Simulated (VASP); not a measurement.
# GW on BN, part 2 of 4

Wanted: how far GW moves the Kohn-Sham levels of BN. The cell has space group P6_3/mmc. The start is a cell from a database of measured crystal structures.

VASP 6.6.1, plane waves and PAW; the level of theory is named at each step.

So far. Step 2 (Ground state): The cell has a gap of 4.25 eV on mesh and path. Step 3 (Empty bands): WAVECAR now holds 88 bands for 16 electrons. Its independent-particle dielectric tensor has xx, yy, zz = 4.8, 4.8, 3.0 on this mesh, which isn't tested for convergence in mesh or bands and lacks local fields.

## (4) G0W0, ENCUTGW 100, bands in the sums 88

This step: G0W0 on PBE; plane waves and PAW (B_GW, N_GW) (VASP 6.6.1).

One pass of GW corrects the levels to first order, with G and W from the starting orbitals.

Input file INCAR:

```
SYSTEM = BN
PREC = Accurate
ENCUT = 450
ISMEAR = 0
SIGMA = 0.01
LREAL = .FALSE.
GGA = PE
NBANDS = 88
ALGO = EVGW0
NELMGW = 1
ENCUTGW = 100
NOMEGA = 48
PRECFOCK = Fast
NBANDSGW = 16
LWAVE = .FALSE.
LCHARG = .FALSE.
```

Input file POSCAR:

```
BN
1.0
    2.5039900000      0.0000000000      0.0000000000
   -1.2519950000      2.1685189508      0.0000000000
    0.0000000000      0.0000000000      6.6612000000
B N
2 2
Direct
    0.3333333333      0.6666666667      0.2500000000
    0.6666666667      0.3333333333      0.7500000000
    0.3333333333      0.6666666667      0.7500000000
    0.6666666667      0.3333333333      0.2500000000
```

Input file KPOINTS:

```
Automatic mesh
0
Gamma
6 6 4
0 0 0
```

PAW data sets: B_GW and N_GW (PBE family, release 64).

Run with:

```console
> mpirun -np 8 vasp_std
```

What it wrote:

```text
[banner, memory and clock lines left out]
running    8 mpi-ranks, on    1 nodes
 distrk:  each k-point on    8 cores,    1 groups
 distr:  one band on    1 cores,    8 groups

 POSCAR found type information on POSCAR B N
 POSCAR found :  2 types and       4 ions
 [... a notice as in an earlier step ...]

|                                                                             |
|           W    W    AA    RRRRR   N    N  II  N    N   GGGG   !!!           |
|           W    W   A  A   R    R  NN   N  II  NN   N  G    G  !!!           |
|           W    W  A    A  R    R  N N  N  II  N N  N  G       !!!           |
|           W WW W  AAAAAA  RRRRR   N  N N  II  N  N N  G  GGG   !            |
|           WW  WW  A    A  R   R   N   NN  II  N   NN  G    G                |
|           W    W  A    A  R    R  N    N  II  N    N   GGGG   !!!           |
|                                                                             |
|     The default for ENCUTGWSOFT is different in this version of VASP.       |
|     please manually set ENCUTGWSOFT =100 in the INCAR file.                 |
|                                                                             |

 LDA part: xc-table for (Slater+PW92), standard interpolation
 found WAVECAR, reading the header
 POSCAR, INCAR and KPOINTS ok, starting setup
 FFT: planning ... GRIDC
 FFT: planning ... GRID_SOFT
 FFT: planning ... GRID
 reading WAVECAR
 the WAVECAR file was read successfully
 initial charge from wavefunction
 available memory per node:     35.30 GB, setting MAXMEM to     36150

 The Fermi energy was updated, please check that it is located mid-gap
 values below the HOMO (VB) or above the LUMO (CB) will cause erroneous energies
 E-fermi :   4.4312

 calculate exact exchange contribution
 the WAVEDER file was read successfully
energies w=
    0.000    0.000    0.949    0.000    1.894    0.000    2.831    0.000
    3.757    0.000    4.671    0.000    5.569    0.000    6.451    0.000
    7.318    0.000    8.167    0.000    9.002    0.000    9.823    0.000
   10.633    0.000   11.433    0.000   12.225    0.000   13.013    0.000
   13.800    0.000   14.588    0.000   15.382    0.000   16.184    0.000
   17.000    0.000   17.832    0.000   18.686    0.000   19.569    0.000
   20.485    0.000   21.441    0.000   22.447    0.000   23.511    0.000
   24.644    0.000   25.861    0.000   27.176    0.000   28.611    0.000
   30.190    0.000   31.943    0.000   33.912    0.000   36.146    0.000
   38.713    0.000   41.705    0.000   45.247    0.000   49.517    0.000
   54.775    0.000   61.416    0.000   70.073    0.000   81.824    0.000
   98.663    0.000  124.751    0.000  170.427    0.000  270.514    0.000
 responsefunction array rank=      96
 LDA part: xc-table for (Slater+PW92), standard interpolation

 min. memory requirement per mpi rank     98.1 MB, per node    784.7 MB

 allocating   6 responsefunctions rank=    96
 shmem allocating  48 responsefunctions rank=    96
 response function shared by NCSHMEM nodes    1
 Doing            6  frequencies on each core in blocks of           48
NQ=   1    0.0000    0.0000    0.0000,
|.........|.........|.........|.........|.........|.........|.........|.........
 performed        243000 updates of chi_q(r,r)
 total number of BLAS operations         13.42 Gflops
NQ=   2    0.1667    0.0000    0.0000,
|.........|.........|.........|.........|.........|.........|.........|.........
 performed        697000 updates of chi_q(r,r)
 total number of BLAS operations         34.98 Gflops
NQ=   3    0.3333    0.0000    0.0000,
|.........|.........|.........|.........|.........|.........|.........|.........
 performed       1151000 updates of chi_q(r,r)
 total number of BLAS operations         58.26 Gflops
NQ=   4    0.5000    0.0000    0.0000,
|.........|.........|.........|.........|.........|.........|.........|.........
 performed       1481000 updates of chi_q(r,r)
 total number of BLAS operations         74.36 Gflops
NQ=   5    0.1667    0.1667    0.0000,
|.........|.........|.........|.........|.........|.........|.........|.........
 performed       1935000 updates of chi_q(r,r)
 total number of BLAS operations         97.64 Gflops
NQ=   6    0.3333    0.1667    0.0000,
|.........|.........|.........|.........|.........|.........|.........|.........
 performed       2457000 updates of chi_q(r,r)
 total number of BLAS operations        129.99 Gflops
NQ=   7    0.3333    0.3333    0.0000,
|.........|.........|.........|.........|.........|.........|.........|.........
 performed       2748000 updates of chi_q(r,r)
 total number of BLAS operations        148.87 Gflops
NQ=   8    0.0000    0.0000    0.2500,
|.........|.........|.........|.........|.........|.........|.........|.........
 performed       3039000 updates of chi_q(r,r)
 total number of BLAS operations        162.69 Gflops
NQ=   9    0.1667    0.0000    0.2500,
|.........|.........|.........|.........|.........|.........|.........|.........
 performed       3544000 updates of chi_q(r,r)
 total number of BLAS operations        187.92 Gflops
NQ=  10    0.3333    0.0000    0.2500,
|.........|.........|.........|.........|.........|.........|.........|.........
 performed       4049000 updates of chi_q(r,r)
 total number of BLAS operations        213.79 Gflops
NQ=  11    0.5000    0.0000    0.2500,
|.........|.........|.........|.........|.........|.........|.........|.........
 performed       4503000 updates of chi_q(r,r)
 total number of BLAS operations        235.92 Gflops
NQ=  12    0.1667    0.1667    0.2500,
|.........|.........|.........|.........|.........|.........|.........|.........
 performed       5059000 updates of chi_q(r,r)
 total number of BLAS operations        266.57 Gflops
NQ=  13    0.3333    0.1667    0.2500,
|.........|.........|.........|.........|.........|.........|.........|.........
 performed       5648000 updates of chi_q(r,r)
 total number of BLAS operations        301.46 Gflops
NQ=  14    0.3333    0.3333    0.2500,
|.........|.........|.........|.........|.........|.........|.........|.........
 performed       5978000 updates of chi_q(r,r)
 total number of BLAS operations        320.13 Gflops
NQ=  15    0.0000    0.0000    0.5000,
|.........|.........|.........|.........|.........|.........|.........|.........
 performed       6221000 updates of chi_q(r,r)
 total number of BLAS operations        329.68 Gflops
NQ=  16    0.1667    0.0000    0.5000,
|.........|.........|.........|.........|.........|.........|.........|.........
 performed       6675000 updates of chi_q(r,r)
 total number of BLAS operations        350.69 Gflops
NQ=  17    0.3333    0.0000    0.5000,
|.........|.........|.........|.........|.........|.........|.........|.........
 performed       7129000 updates of chi_q(r,r)
 total number of BLAS operations        373.96 Gflops
NQ=  18    0.5000    0.0000    0.5000,
|.........|.........|.........|.........|.........|.........|.........|.........
 performed       7459000 updates of chi_q(r,r)
 total number of BLAS operations        392.64 Gflops
NQ=  19    0.1667    0.1667    0.5000,
|.........|.........|.........|.........|.........|.........|.........|.........
 performed       7913000 updates of chi_q(r,r)
 total number of BLAS operations        415.91 Gflops
NQ=  20    0.3333    0.1667    0.5000,
|.........|.........|.........|.........|.........|.........|.........|.........
 performed       8435000 updates of chi_q(r,r)
 total number of BLAS operations        445.39 Gflops
NQ=  21    0.3333    0.3333    0.5000,
|.........|.........|.........|.........|.........|.........|.........|.........
 performed       8726000 updates of chi_q(r,r)
 total number of BLAS operations        464.27 Gflops
 resolving degeneracies of screened two electron integrals

 calculate QP shifts <psi_nk| G(iteration)W_0 |psi_nk>: iteration 1
 entering main loop
```

Wall time 22 s (8 MPI ranks of Intel Xeon 6975P-C (Granite Rapids), shared host); peak memory 1.3 GiB; 2.9 min of CPU time.

From OUTCAR (step 4):

```text
 Found     21 irreducible k-points:

   k-points           NKPTS =     21   k-points in BZ     NKDIM =    144   number of bands    NBANDS=     88

   NELECT =      16.0000    total number of electrons

 E-fermi :   4.4312

 QP shifts <psi_nk| G(iteration)W_0 |psi_nk>: iteration 1
 for sc-GW calculations column KS-energies equals QP-energies in previous step
 and V_xc(KS)=  KS-energies - (<T + V_ion + V_H > + <T+V_H+V_ion>^1  + <V_x>^1)
 k-point   1 :       0.0000    0.0000    0.0000
  band No.  KS-energies  QP-energies   sigma(KS)   V_xc(KS)     V^pw_x(r,r')   Z            occupation Imag(sigma)
    ...
      5       0.9572       0.1626     -19.1484     -18.1522     -22.6183       0.7976       2.0000       0.1013
      6       0.9572       0.1626     -19.1484     -18.1522     -22.6183       0.7976       2.0000       0.1013
      7       0.9906       0.2035     -19.1780     -18.1943     -22.6426       0.8002       2.0000       0.1011
      8       0.9906       0.2035     -19.1780     -18.1943     -22.6426       0.8002       2.0000       0.1011
      9       7.5288       7.8457      -8.1991      -8.5762      -4.4047       0.8403       0.0000      -0.0927
     10      12.5664      13.8473     -11.8185     -13.4815      -6.9667       0.7702       0.0000      -0.2150
     11      13.8464      15.7652     -11.8498     -14.2067      -7.1999       0.8141       0.0000      -0.1202
     12      13.8464      15.7652     -11.8498     -14.2067      -7.1999       0.8141       0.0000      -0.1202
    ...

 k-point   2 :       0.1667    0.0000    0.0000
  band No.  KS-energies  QP-energies   sigma(KS)   V_xc(KS)     V^pw_x(r,r')   Z            occupation Imag(sigma)
    ...
      5      -1.0180      -2.0253     -18.6426     -17.3517     -22.4689       0.7803       2.0000       0.1329
      6      -0.9795      -1.9780     -18.6629     -17.3853     -22.4730       0.7816       2.0000       0.1318
      7       0.0617      -0.8142     -18.8535     -17.7492     -22.4661       0.7932       2.0000       0.1128
      8       0.1098      -0.7589     -18.8964     -17.8059     -22.5024       0.7967       2.0000       0.1124
      9       8.4283       8.7943      -8.2396      -8.6767      -4.3786       0.8373       0.0000      -0.0973
     10      12.0860      13.4641     -12.3049     -14.1064      -7.4490       0.7650       0.0000      -0.2159
     11      13.2839      14.9065     -11.6695     -13.6673      -6.9821       0.8122       0.0000      -0.1268
     12      13.4528      14.9084     -12.0575     -13.9982      -6.1372       0.7500       0.0000      -0.4073
    ...

 k-point   3 :       0.3333    0.0000    0.0000
  band No.  KS-energies  QP-energies   sigma(KS)   V_xc(KS)     V^pw_x(r,r')   Z            occupation Imag(sigma)
    ...
      5      -1.2995      -2.2842     -18.5767     -17.3129     -22.4855       0.7792       2.0000       0.1341
      6      -1.2404      -2.2156     -18.6284     -17.3810     -22.5291       0.7818       2.0000       0.1331
      7      -1.1083      -2.2386     -14.7366     -13.2575     -17.9069       0.7641       2.0000       0.1707
      8       0.5926      -0.2651     -16.4188     -15.3124     -19.3555       0.7752       2.0000       0.1230
      9       9.1938      10.2987     -10.7085     -12.0979      -6.2525       0.7953       0.0000      -0.1400
     10       9.9960      11.3415     -11.9991     -13.7258      -7.3974       0.7792       0.0000      -0.1638
     11      10.4728      11.0750      -8.8119      -9.5427      -4.6167       0.8240       0.0000      -0.1172
     12      12.5343      13.9212     -11.4567     -13.1699      -6.8019       0.8096       0.0000      -0.1237
    ...

[... 8 parts as in an earlier step ...]

[... 5 further parts left out ...]
```

This step gave:

* quasiparticle gap on the mesh: 5.752 eV
* smallest direct quasiparticle gap on the mesh: 6.244 eV
* gap of the starting orbitals on the mesh: 4.296 eV

GW takes the gap from 4.296 to 5.752 eV. The mesh misses a band edge: at the starting level the path gave a gap 0.05 eV smaller. The value holds for 88 bands, ENCUTGW = 100 eV and this mesh, and isn't shown to be converged in them.

## (5) Empty bands

This step: PBE; plane waves and PAW (B_GW, N_GW) (VASP 6.6.1).

The empty bands are made again, for the run that follows.

Input file INCAR:

```
SYSTEM = BN
PREC = Accurate
ENCUT = 450
ISMEAR = 0
SIGMA = 0.01
LREAL = .FALSE.
GGA = PE
NBANDS = 144
ALGO = Exact
NELM = 1
LWAVE = .TRUE.
LCHARG = .FALSE.
LOPTICS = .TRUE.
NEDOS = 1000
CSHIFT = 0.1
```

POSCAR is that of step 4.

KPOINTS is that of step 4.

Run with:

```console
> mpirun -np 8 vasp_std
```

What it wrote:

```text
[banner, memory and clock lines left out]
running    8 mpi-ranks, on    1 nodes
[...]
[... a notice as in an earlier step ...]

 LDA part: xc-table for (Slater+PW92), standard interpolation
 found WAVECAR, reading the header
  number of bands has changed, file:    14 present:   144
  trying to continue reading WAVECAR, but it might fail
 POSCAR, INCAR and KPOINTS ok, starting setup
[...]
reading WAVECAR
 random initialization beyond band           14
 the WAVECAR file was read successfully
 initial charge from wavefunction
 entering main loop
       N       E                     dE             d eps       ncg     rms          rms(c)
DIA:   1    -0.351574671320E+02   -0.35157E+02    0.00000E+00     0   0.000E+00
   1 F= -.35157467E+02 E0= -.35157467E+02  d E =-.677904E-21
 writing wavefunctions
 optical routines
 imaginary and real dielectric function
 recalculating local potential from charge density
 direction            1
 direction            2
 direction            3
```

The job ended after 4.2 s (8 MPI ranks; peak memory 1.2 GiB; 29 s of CPU time).

OUTCAR, selected parts (step 5):

```text
  Total        0.1253033      0.1253033      0.0553433      0.0000000      0.0000000     -0.0000000
  in kB        5.5504051      5.5504051      2.4514729      0.0000000      0.0000000     -0.0000000
  external PRESSURE =       4.5174277 kB  Pullay stress =       0.0000000 kB

 POSITION                                       TOTAL-FORCE (eV/Angst)
 -----------------------------------------------------------------------------------
     -0.00000      1.44568      1.66530        -0.000000     -0.000000      0.000000
      1.25200      0.72284      4.99590         0.000000      0.000000      0.000000
     -0.00000      1.44568      4.99590         0.000000      0.000000      0.000000
      1.25200      0.72284      1.66530         0.000000     -0.000000      0.000000
 -----------------------------------------------------------------------------------
    total drift:                               -0.000000      0.000000      0.000000

  FREE ENERGIE OF THE ION-ELECTRON SYSTEM (eV)
  ---------------------------------------------------
  free  energy   TOTEN  =       -35.1574671320 eV

  energy  without entropy=      -35.1574671320  energy(sigma->0) =      -35.15746713

[... 1 part as in an earlier step ...]

[... 2 further parts left out ...]
[key lines of the parts left out:]
E-fermi :   2.3464
```

WAVECAR now holds 144 bands for 16 electrons.

## (6) G0W0, ENCUTGW 140, bands in the sums 144

This step: G0W0 on PBE; plane waves and PAW (B_GW, N_GW) (VASP 6.6.1).

ENCUTGW rises to 140 eV and the bands with it, to about the number of plane waves under that cutoff.

Input file INCAR:

```
SYSTEM = BN
PREC = Accurate
ENCUT = 450
ISMEAR = 0
SIGMA = 0.01
LREAL = .FALSE.
GGA = PE
NBANDS = 144
ALGO = EVGW0
NELMGW = 1
ENCUTGW = 140
NOMEGA = 48
PRECFOCK = Fast
NBANDSGW = 16
LWAVE = .FALSE.
LCHARG = .FALSE.
```

POSCAR is that of step 5.

KPOINTS is that of step 5.

Run with:

```console
> mpirun -np 8 vasp_std
```

What it wrote:

```text
[banner, memory and clock lines left out]
running    8 mpi-ranks, on    1 nodes
[...]
[... a notice as in an earlier step ...]

|                                                                             |
|           W    W    AA    RRRRR   N    N  II  N    N   GGGG   !!!           |
|           W    W   A  A   R    R  NN   N  II  NN   N  G    G  !!!           |
|           W    W  A    A  R    R  N N  N  II  N N  N  G       !!!           |
|           W WW W  AAAAAA  RRRRR   N  N N  II  N  N N  G  GGG   !            |
|           WW  WW  A    A  R   R   N   NN  II  N   NN  G    G                |
|           W    W  A    A  R    R  N    N  II  N    N   GGGG   !!!           |
|                                                                             |
|     The default for ENCUTGWSOFT is different in this version of VASP.       |
|     please manually set ENCUTGWSOFT =140 in the INCAR file.                 |
|                                                                             |

[...]
total number of BLAS operations       1680.61 Gflops
NQ=  17    0.3333    0.0000    0.5000,
|.........|.........|.........|.........|.........|.........|.........|.........
 performed      11869000 updates of chi_q(r,r)
 total number of BLAS operations       1795.74 Gflops
NQ=  18    0.5000    0.0000    0.5000,
|.........|.........|.........|.........|.........|.........|.........|.........
 performed      12421000 updates of chi_q(r,r)
 total number of BLAS operations       1868.22 Gflops
NQ=  19    0.1667    0.1667    0.5000,
|.........|.........|.........|.........|.........|.........|.........|.........
 performed      13176000 updates of chi_q(r,r)
 total number of BLAS operations       1990.13 Gflops
NQ=  20    0.3333    0.1667    0.5000,
|.........|.........|.........|.........|.........|.........|.........|.........
 performed      14042000 updates of chi_q(r,r)
 total number of BLAS operations       2114.57 Gflops
NQ=  21    0.3333    0.3333    0.5000,
|.........|.........|.........|.........|.........|.........|.........|.........
 performed      14530000 updates of chi_q(r,r)
 total number of BLAS operations       2176.61 Gflops
 resolving degeneracies of screened two electron integrals

 calculate QP shifts <psi_nk| G(iteration)W_0 |psi_nk>: iteration 1
 entering main loop
[key lines of the parts left out:]
E-fermi :   4.4312
```

Wall time 50 s (8 MPI ranks); peak memory 1.6 GiB.

OUTCAR, selected parts (step 6):

```text
 QP shifts <psi_nk| G(iteration)W_0 |psi_nk>: iteration 1
 for sc-GW calculations column KS-energies equals QP-energies in previous step
 and V_xc(KS)=  KS-energies - (<T + V_ion + V_H > + <T+V_H+V_ion>^1  + <V_x>^1)
 k-point   1 :       0.0000    0.0000    0.0000
  band No.  KS-energies  QP-energies   sigma(KS)   V_xc(KS)     V^pw_x(r,r')   Z            occupation Imag(sigma)
    ...
      5       0.9572      -0.1119     -19.4954     -18.1522     -22.6183       0.7960       2.0000       0.1065
      6       0.9572      -0.1119     -19.4954     -18.1522     -22.6183       0.7960       2.0000       0.1065
      7       0.9906      -0.0725     -19.5258     -18.1943     -22.6426       0.7985       2.0000       0.1063
      8       0.9906      -0.0725     -19.5258     -18.1943     -22.6426       0.7985       2.0000       0.1063
      9       7.5288       7.8012      -8.2516      -8.5762      -4.4047       0.8391       0.0000      -0.0911
     10      12.5664      13.6473     -12.0716     -13.4815      -6.9667       0.7666       0.0000      -0.2134
     11      13.8464      15.5503     -12.1072     -14.2067      -7.1999       0.8116       0.0000      -0.1192
     12      13.8464      15.5503     -12.1072     -14.2067      -7.1999       0.8116       0.0000      -0.1192
    ...

[... 1 part as in an earlier step ...]

[... 2 further parts left out ...]
[key lines of the parts left out:]
E-fermi :   4.4312
```

The gap is now 5.841 eV, +89 meV against the GW run before. The mesh misses a band edge: at the starting level the path gave a gap 0.05 eV smaller.

(Part 2 of 4 ends here.)

[Lines on the potential files, build, host, timing and source positions are cut from VASP's logs without a mark.]

[Logs are printed without paths, hosts, clocks, repeated set-up lines and the standing remarks that a program may print on its own settings, such as how far it seeks lower states.]

[Hosts, paths, dates, database ids (printed as entryN), source tags and the programs' standing remarks are cut or masked in the printed files.]

[Pressures printed for these runs are not shown converged in the cutoff: they can be off by several GPa and have the wrong sign.]

[In band tables of VASP the shares of atoms and orbitals are scaled to a sum of 1 inside the atoms' spheres.]
